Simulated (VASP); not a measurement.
# YZn (Fm-3m) in VASP: notebook

Runs on YZn. Level: r2SCAN. Tasks: single point.

Program: VASP 6.6.1. These are calculated values, not measurements. Logs are shortened: lines on timing, memory, paths and dates and some standing lists are left out, and cuts for length are marked.

### Step 1. The cell of the first run

The structure is cubic, space group Fm-3m (No. 225). The conventional cell has a = 5.342 Å, b = 5.342 Å, c = 5.342 Å, α = 90.00°, β = 90.00°, γ = 90.00°. Y (site symmetry m-3m) has 6 Zn at 2.67 Å within 3.5 Å. Within 3.5 Å of Zn (site symmetry m-3m) lie 6 Y at 2.67 Å.

### Step 2. Single point, r2SCAN

POSCAR

```
YZn
1.0
    0.0000000000      2.6708891998      2.6708891998
    2.6708891998      0.0000000000      2.6708891998
    2.6708891998      2.6708891998      0.0000000000
Y Zn
1 1
Direct
    0.0000000000      0.0000000000      0.0000000000
    0.5000000000      0.5000000000      0.5000000000
```

INCAR.step1

```
SYSTEM = YZn
ALGO     = Normal         ! electronic algorithm
EDIFF    = 1E-4           ! SCF threshold, eV
ENCUT    = 520            ! plane-wave cutoff, eV
GGA      = PE             ! functional
ISMEAR   = -1             ! smearing method
LASPH    = .TRUE.         ! aspherical terms in the spheres
LCHARG   = .FALSE.        ! write CHGCAR
LREAL    = .FALSE.        ! projectors in reciprocal space
LWAVE    = .TRUE.         ! write WAVECAR
NBANDS   = 18             ! bands
NELM     = 60             ! most SCF steps
PREC     = Accurate       ! precision mode
SIGMA    = 0.1            ! smearing width, eV
```

INCAR.step2

```
SYSTEM = YZn
ALGO     = Normal         ! electronic algorithm
EDIFF    = 1E-6           ! SCF threshold, eV
ENCUT    = 520            ! plane-wave cutoff, eV
ISIF     = 2              ! what is computed and relaxed
ISMEAR   = -1             ! smearing method
ISTART   = 1            
LASPH    = .TRUE.         ! aspherical terms in the spheres
LCHARG   = .TRUE.         ! write CHGCAR
LELF     = .TRUE.         ! ELF
LMIXTAU  = .TRUE.       
LREAL    = .FALSE.        ! projectors in reciprocal space
LVHAR    = .TRUE.       
LWAVE    = .FALSE.        ! write WAVECAR
METAGGA  = R2SCAN         ! meta-GGA
NBANDS   = 18             ! bands
NELM     = 60             ! most SCF steps
PREC     = Accurate       ! precision mode
SIGMA    = 0.1            ! smearing width, eV
```

KPOINTS

```
k-points
0
G
  7 7 7
  0 0 0
```

Potentials or basis: VASP PAW PBE potentials, release 64 (Y_sv, Zn).

Run with:

```console
$ cat potpaw_PBE.64/Y_sv/POTCAR potpaw_PBE.64/Zn/POTCAR > POTCAR
$ cp INCAR.step1 INCAR
$ mpirun -np 1 vasp_std > vasp.out
$ cp INCAR.step2 INCAR
$ mpirun -np 1 vasp_std > vasp.out
```

OUTCAR:

```text
SYSTEM = YZn
   EDIFF = 1E-6
   ENCUT = 520
   ISIF = 2
   ISMEAR = -1
   ISTART = 1
   LASPH = .TRUE.
   LREAL = .FALSE.
   METAGGA = R2SCAN
   NELM = 60
   PREC = Accurate

 ion  position               nearest neighbor table
   1  0.000  0.000  0.000-   2 2.67   2 2.67   2 2.67   2 2.67   2 2.67   2 2.67
   2  0.500  0.500  0.500-   1 2.67   1 2.67   1 2.67   1 2.67   1 2.67   1 2.67

  LATTYP: Found a face centered cubic cell.
 ALAT       =     5.3417783996

  Lattice vectors:

 A1 = (   0.0000000000,   2.6708891998,   2.6708891998)
 A2 = (   2.6708891998,   0.0000000000,   2.6708891998)
 A3 = (   2.6708891998,   2.6708891998,   0.0000000000)

Analysis of symmetry for initial positions (statically):
=====================================================================
 Subroutine PRICEL returns:
 Original cell was already a primitive cell.

 Routine SETGRP: Setting up the symmetry group for a
 face centered cubic supercell.

 Subroutine GETGRP returns: Found 48 space group operations
 (whereof 48 operations were pure point group operations)
 out of a pool of 48 trial point group operations.

The static configuration has the point symmetry O_h .

Analysis of symmetry for dynamics (positions and initial velocities):
=====================================================================
 Subroutine PRICEL returns:
 Original cell was already a primitive cell.

 Routine SETGRP: Setting up the symmetry group for a
 face centered cubic supercell.

 Subroutine GETGRP returns: Found 48 space group operations
 (whereof 48 operations were pure point group operations)
 out of a pool of 48 trial point group operations.

The dynamic configuration has the point symmetry O_h .

 Subroutine INISYM returns: Found 48 space group operations
 (whereof 48 operations are pure point group operations),
 and found     1 'primitive' translations

----------------------------------------------------------------------------------------

                                     Primitive cell

  volume of cell :      38.1064

  direct lattice vectors                    reciprocal lattice vectors
     0.000000000  2.670889200  2.670889200    -0.187203573  0.187203573  0.187203573
     2.670889200  0.000000000  2.670889200     0.187203573 -0.187203573  0.187203573
     2.670889200  2.670889200  0.000000000     0.187203573  0.187203573 -0.187203573

  length of vectors
     3.777207730  3.777207730  3.777207730     0.324246099  0.324246099  0.324246099

  position of ions in fractional coordinates (direct lattice)
     0.000000000  0.000000000  0.000000000
     0.500000000  0.500000000  0.500000000

  ion indices of the primitive-cell ions
   primitive index   ion index
                 1           1
                 2           2

----------------------------------------------------------------------------------------

 KPOINTS: k-points

Automatic generation of k-mesh.
 Grid dimensions read from file:
 generate k-points for:    7    7    7

 Generating k-lattice:

  Cartesian coordinates                     Fractional coordinates (reciprocal lattice)
    -0.026743368  0.026743368  0.026743368     0.142857143  0.000000000  0.000000000
     0.026743368 -0.026743368  0.026743368     0.000000000  0.142857143  0.000000000
     0.026743368  0.026743368 -0.026743368     0.000000000  0.000000000  0.142857143

  Length of vectors
     0.046320871  0.046320871  0.046320871

  Shift w.r.t. Gamma in fractional coordinates (k-lattice)
     0.000000000  0.000000000  0.000000000

 Subroutine IBZKPT returns following result:
 ===========================================

 Found     20 irreducible k-points:

 Following reciprocal coordinates:
            Coordinates               Weight
  0.000000  0.000000  0.000000      1.000000
  0.142857  0.000000  0.000000      8.000000
  0.285714  0.000000  0.000000      8.000000
  0.428571  0.000000  0.000000      8.000000
  0.142857  0.142857  0.000000      6.000000
  0.285714  0.142857  0.000000     24.000000
[... 12 lines left out ...]
 -0.428571  0.428571  0.142857     24.000000
 -0.285714  0.428571  0.142857     24.000000
   k-points           NKPTS =     20   k-points in BZ     NKDIM =     20   number of bands    NBANDS=     18
   number of dos      NEDOS =    301   number of ions     NIONS =      2
   total plane-waves  NPLWV =  21952
   dimension x,y,z NGX =    28 NGY =   28 NGZ =   28
   dimension x,y,z NGXF=    56 NGYF=   56 NGZF=   56
   ions per type =               1   1
   NGX,Y,Z   is equivalent  to a cutoff of  12.32, 12.32, 12.32 a.u.
   NGXF,Y,Z  is equivalent  to a cutoff of  24.65, 24.65, 24.65 a.u.
 SYSTEM =  YZn
   PREC   = accura    normal or accurate (medium, high low for compatibility)
   ISTART =      1    job   : 0-new  1-cont  2-samecut
   ICHARG =      0    charge: 1-file 2-atom 10-const
   ISPIN  =      1    spin polarized calculation?
   LNONCOLLINEAR =      F non collinear calculations
   LSORBIT =      F    spin-orbit coupling
   LASPH  =      T    aspherical Exc in radial PAW
   ENCUT  =  520.0 eV  38.22 Ry    6.18 a.u.   7.02  7.02  7.02*2*pi/ulx,y,z
   NELM   =     60;   NELMIN=  2; NELMDL=  0     # of ELM steps
   EDIFF  = 0.1E-05   stopping-criterion for ELM
   LREAL  =      F    real-space projection
   EDIFFG = 0.1E-04   stopping-criterion for IOM
   NSW    =      0    number of steps for IOM
   IBRION =     -1    ionic relax: 0-MD 1-quasi-New 2-CG
   NFREE  =      0    steps in history (QN), initial steepest desc. (CG)
   ISIF   =      2    stress and relaxation
   ISYM   =      2    0-nonsym 1-usesym 2-fastsym
   POTIM  = 0.5000    time-step for ionic-motion
   TEBEG  =    0.0;   TEEND  =   0.0 temperature during run
   PSTRESS=    0.0 pullay stress
   NELECT =      23.0000    total number of electrons
   NUPDOWN=      -1.0000    fix difference up-down
   EMIN   =  10.00;   EMAX   =-10.00  energy-range for DOS
   EFERMI =   0.00;   METHOD = LEGACY
   ISMEAR =    -1;   SIGMA  =   0.10  broadening in eV -4-tet -1-fermi 0-gaus
   EFERMI_NEDOS =   21; number of points for ismear=-14 and -15
   IALGO  =     38    algorithm
   IMIX   =      4    mixing-type and parameters
     AMIX     =   0.40;   BMIX     =  1.00
     AMIX_MAG =   1.60;   BMIX_MAG =  1.00
  volume/ion in A,a.u.               =      19.05       128.58
  Fermi-wavevector in a.u.,A,eV,Ry     =   1.383518  2.614470 26.043223  1.914123
  Thomas-Fermi vector in A             =   2.508109
   LORBIT       =      0    0 simple, 1 ext, 2 COOP (PROOUT), +10 PAW based schemes
   METAGGA = R2SCAN    functional components
   LHFCALC =     F    Hartree Fock is set to
   AEXX    =    0.0000 exact exchange contribution
   IVDW    =     0    specifies the selected vdW correction
   LEPSILON=     F    determine dielectric tensor
   LRPA    =     F    only Hartree local field effects (RPA)
 non-spin polarized calculation
  energy-cutoff  :      520.00
  volume of cell :       38.11
 maximum number of plane-waves:      1036
   NGX = 13   NGY = 13   NGZ = 13

 number of electron      23.0000018 magnetization

 Free energy of the ion-electron system (eV)
  ---------------------------------------------------
  ext. energy  EPLUGINS =         0.00000000
  ---------------------------------------------------
  free energy    TOTEN  =       -28.46394681 eV

  energy without entropy =      -28.39815599  energy(sigma->0) =      -28.43105140

 E-fermi :   3.9193     XC(G=0): -12.0234

 val. band max:        3.9157836184   @ k =   0.4286   0.4286   0.0000
 cond. band min:       3.9613256784   @ k =   0.4286   0.1429   0.0000
 fundamental gap:      0.0455420601
 Fermi energy:         3.9192794428

 k-point     1 :       0.0000    0.0000    0.0000
  band No.  band energies     occupation
      1     -39.4124      2.00000
      2     -18.6868      2.00000
      3     -18.6868      2.00000
      4     -18.6868      2.00000
      5      -4.3127      2.00000
      6      -4.3127      2.00000
[... 10 lines left out ...]
     17      10.4880      0.00000
     18      10.4880      0.00000

 k-point     2 :       0.1429    0.0000    0.0000
  band No.  band energies     occupation
      1     -39.4039      2.00000
      2     -18.7832      2.00000
      3     -18.7018      2.00000
      4     -18.7018      2.00000
      5      -4.2597      2.00000
      6      -4.2597      2.00000
[... 10 lines left out ...]
     17      12.1820      0.00000
     18      12.1822      0.00000

 k-point     3 :       0.2857    0.0000    0.0000
  band No.  band energies     occupation
      1     -39.3848      2.00000
      2     -18.9918      2.00000
      3     -18.7352      2.00000
      4     -18.7352      2.00000
      5      -4.1506      2.00000
      6      -4.1386      2.00000
[... 10 lines left out ...]
     17      14.1126      0.00000
     18      14.9347      0.00000

 k-point     4 :       0.4286    0.0000    0.0000
  band No.  band energies     occupation
      1     -39.3693      2.00000
      2     -19.1519      2.00000
      3     -18.7617      2.00000
      4     -18.7617      2.00000
      5      -4.1154      2.00000
      6      -4.0565      2.00000
[... 10 lines left out ...]
     17      11.7750      0.00000
     18      15.1181      0.00000

 k-point     5 :       0.1429    0.1429    0.0000
  band No.  band energies     occupation
      1     -39.4012      2.00000
      2     -18.7880      2.00000
      3     -18.7181      2.00000
      4     -18.7181      2.00000
      5      -4.2935      2.00000
      6      -4.2332      2.00000
[... 10 lines left out ...]
     17      11.2109      0.00000
     18      12.2701      0.00000

 k-point     6 :       0.2857    0.1429    0.0000
  band No.  band energies     occupation
      1     -39.3858      2.00000
      2     -18.9365      2.00000
      3     -18.7522      2.00000
      4     -18.7513      2.00000
      5      -4.2285      2.00000
      6      -4.2282      2.00000
[... 223 lines left out ...]
 k-point    17 :       0.4286    0.2857    0.1429
  band No.  band energies     occupation
      1     -39.3719      2.00000
      2     -19.0182      2.00000
      3     -18.8302      2.00000
      4     -18.7744      2.00000
      5      -4.2251      2.00000
      6      -4.2029      2.00000
[... 10 lines left out ...]
     17      11.7043      0.00000
     18      13.8995      0.00000

 k-point    18 :      -0.4286    0.2857    0.1429
  band No.  band energies     occupation
      1     -39.3607      2.00000
      2     -19.0721      2.00000
      3     -18.8899      2.00000
      4     -18.8059      2.00000
      5      -4.1534      2.00000
      6      -4.1425      2.00000
[... 10 lines left out ...]
     17      12.3990      0.00000
     18      13.4794      0.00000

 k-point    19 :      -0.4286    0.4286    0.1429
  band No.  band energies     occupation
      1     -39.3565      2.00000
      2     -19.0601      2.00000
      3     -18.8903      2.00000
      4     -18.8518      2.00000
      5      -4.2741      2.00000
      6      -4.1846      2.00000
[... 10 lines left out ...]
     17      10.4965      0.00000
     18      12.9898      0.00000

 k-point    20 :      -0.2857    0.4286    0.1429
  band No.  band energies     occupation
      1     -39.3550      2.00000
      2     -18.9988      2.00000
      3     -18.9826      2.00000
      4     -18.8477      2.00000
      5      -4.1723      2.00000
      6      -4.1681      2.00000
[... 10 lines left out ...]
     17      11.2747      0.00000
     18      12.9009      0.00000

------------------------ aborting loop because EDIFF is reached ----------------------------------------

  FORCE on cell =-STRESS in cart. coord.  units (eV):
  Direction    XX          YY          ZZ          XY          YZ          ZX
  --------------------------------------------------------------------------------------
  -------------------------------------------------------------------------------------
  Total        7.1919153      7.1919153      7.1919153      0.0000000      0.0000000      0.0000000
  in kB      302.3831122    302.3831122    302.3831122      0.0000000      0.0000000      0.0000000
  external PRESSURE =     302.3831122 kB  Pullay stress =       0.0000000 kB

 VOLUME and BASIS-vectors are now :
 -----------------------------------------------------------------------------
  energy-cutoff  :      520.00
  volume of cell :       38.11
      direct lattice vectors                 reciprocal lattice vectors
     0.000000000  2.670889200  2.670889200    -0.187203573  0.187203573  0.187203573
     2.670889200  0.000000000  2.670889200     0.187203573 -0.187203573  0.187203573
     2.670889200  2.670889200  0.000000000     0.187203573  0.187203573 -0.187203573

 POSITION                                       TOTAL-FORCE (eV/Angst)
 -----------------------------------------------------------------------------------
      0.00000      0.00000      0.00000        -0.000000      0.000000      0.000000
      2.67089      2.67089      2.67089         0.000000     -0.000000     -0.000000
 -----------------------------------------------------------------------------------
    total drift:                                0.000000      0.000000      0.000000

  FREE ENERGIE OF THE ION-ELECTRON SYSTEM (eV)
  ---------------------------------------------------
  free  energy   TOTEN  =       -28.4639468108 eV

  energy  without entropy=      -28.3981559946  energy(sigma->0) =      -28.43105140
```

It took 2.1 min on 1 thread of Intel Xeon 8259CL, shared host; peak memory 0.19 GiB.

What came out:

* Free energy: -28.4639 eV
* Pressure: 30.2 GPa
* Band gap on the k mesh: zero (an odd number of electrons rules out a gap without spin polarisation)

Levels at points of the mesh, in eV from the Fermi level:
```
           k point  band 9  band 10  band 11  band 12  band 13  band 14
(0.00, 0.00, 0.00)   -8.11    -7.72     2.31     2.31     2.31     3.99
```

Caveat: the cell stands under pressure; the PAW data sets were made with another functional, which shifts forces and pressure a little.

### Step 3. Single point, r2SCAN

This run uses another cell than the first one, of 20.43 Å³/atom.

POSCAR

```
YZn
1.0
    0.0000000000      2.7337655653      2.7337655653
    2.7337655653      0.0000000000      2.7337655653
    2.7337655653      2.7337655653      0.0000000000
Y Zn
1 1
Direct
    0.0000000000      0.0000000000      0.0000000000
    0.5000000000      0.5000000000      0.5000000000
```

INCAR.step1

```
SYSTEM = YZn
PREC = Accurate
ENCUT = 520
ISMEAR = -1
SIGMA = 0.1
LREAL = .FALSE.
LASPH = .TRUE.
NELM = 100
NBANDS = 18
GGA = PE
ALGO = Normal
EDIFF = 1E-4
LWAVE = .TRUE.
LCHARG = .FALSE.
```

INCAR.step2

```
SYSTEM = YZn
PREC = Accurate
ENCUT = 520
EDIFF = 1E-7
ISMEAR = -1
SIGMA = 0.1
LREAL = .FALSE.
LASPH = .TRUE.
NELM = 100
ALGO = Normal
ISIF = 2
LWAVE = .FALSE.
LCHARG = .FALSE.
METAGGA = R2SCAN
LMIXTAU = .TRUE.
NBANDS = 18
ISTART = 1
```

KPOINTS

```
regular mesh
0
G
  7 7 7
  0 0 0
```

Potentials or basis: VASP PAW PBE potentials, release 64 (Y_sv, Zn).

Run with:

```console
$ cat potpaw_PBE.64/Y_sv/POTCAR potpaw_PBE.64/Zn/POTCAR > POTCAR
$ cp INCAR.step1 INCAR
$ mpirun -np 1 vasp_std > vasp.out
$ cp INCAR.step2 INCAR
$ mpirun -np 1 vasp_std > vasp.out
```

Wall time 2.2 min (1 thread of Intel Xeon 8259CL, shared host); peak memory 0.19 GiB.

It converged, with:

| Property | Result |
| --- | --- |
| Free energy | -28.8928 eV |
| Pressure | 20.1 GPa |
| Band gap on the k mesh | zero (an odd number of electrons rules out a gap without spin polarisation) |

Levels at points of the mesh, in eV from the Fermi level:
| k point | band 8 | band 9 | band 10 | band 11 | band 12 | band 13 | band 14 | band 15 |
| --- | --- | --- | --- | --- | --- | --- | --- | --- |
| (0.00, 0.00, 0.00) | -7.94 | -7.94 | -7.55 | 2.20 | 2.20 | 2.20 | 3.73 | 3.73 |

Caveat: the cell stands under pressure; the PAW data sets were made with another functional, which shifts forces and pressure a little.

### Step 4. Single point, r2SCAN

This run uses another cell than the first one, of 22.37 Å³/atom.

POSCAR

```
YZn
1.0
    0.0000000000      2.8177306425      2.8177306425
    2.8177306425      0.0000000000      2.8177306425
    2.8177306425      2.8177306425      0.0000000000
Y Zn
1 1
Direct
    0.0000000000      0.0000000000      0.0000000000
    0.5000000000      0.5000000000      0.5000000000
```

INCAR.step1: that of step 3 with these lines changed.

```diff
@@ -7,3 +7,3 @@
 LASPH = .TRUE.
-NELM = 100
+NELM = 60
 NBANDS = 18
```

INCAR.step2: that of step 3 with these lines changed.

```diff
@@ -3,3 +3,3 @@
 ENCUT = 520
-EDIFF = 1E-7
+EDIFF = 1E-6
 ISMEAR = -1
@@ -8,3 +8,3 @@
 LASPH = .TRUE.
-NELM = 100
+NELM = 60
 ALGO = Normal
```

KPOINTS

```
Automatic mesh
0
G
  7 7 7
  0 0 0
```

Run with:

```console
$ cat potpaw_PBE.64/Y_sv/POTCAR potpaw_PBE.64/Zn/POTCAR > POTCAR
$ cp INCAR.step1 INCAR
$ mpirun -np 1 vasp_std > vasp.out
$ cp INCAR.step2 INCAR
$ mpirun -np 1 vasp_std > vasp.out
```

Wall time 2.8 min (1 thread of Intel Xeon 8259CL, shared host); peak memory 0.19 GiB.

The run converged. Its results:

| Item | Value |
| --- | --- |
| Free energy | -29.2507 eV |
| Pressure | 10.1 GPa |
| Band gap on the k mesh | zero (an odd number of electrons rules out a gap without spin polarisation) |

Levels at points of the mesh, in eV from the Fermi level:
```csv
k point,band 9,band 10,band 11,band 12,band 13,band 14
"(0.00, 0.00, 0.00)",-7.75,-7.31,2.07,2.07,2.07,3.40
```

Caveat: the cell stands under pressure; the PAW data sets were made with another functional, which shifts forces and pressure a little.

(Continued in part 2 of 2.)

The gap in the log of VASP goes by the Fermi energy; the results here count the filled bands.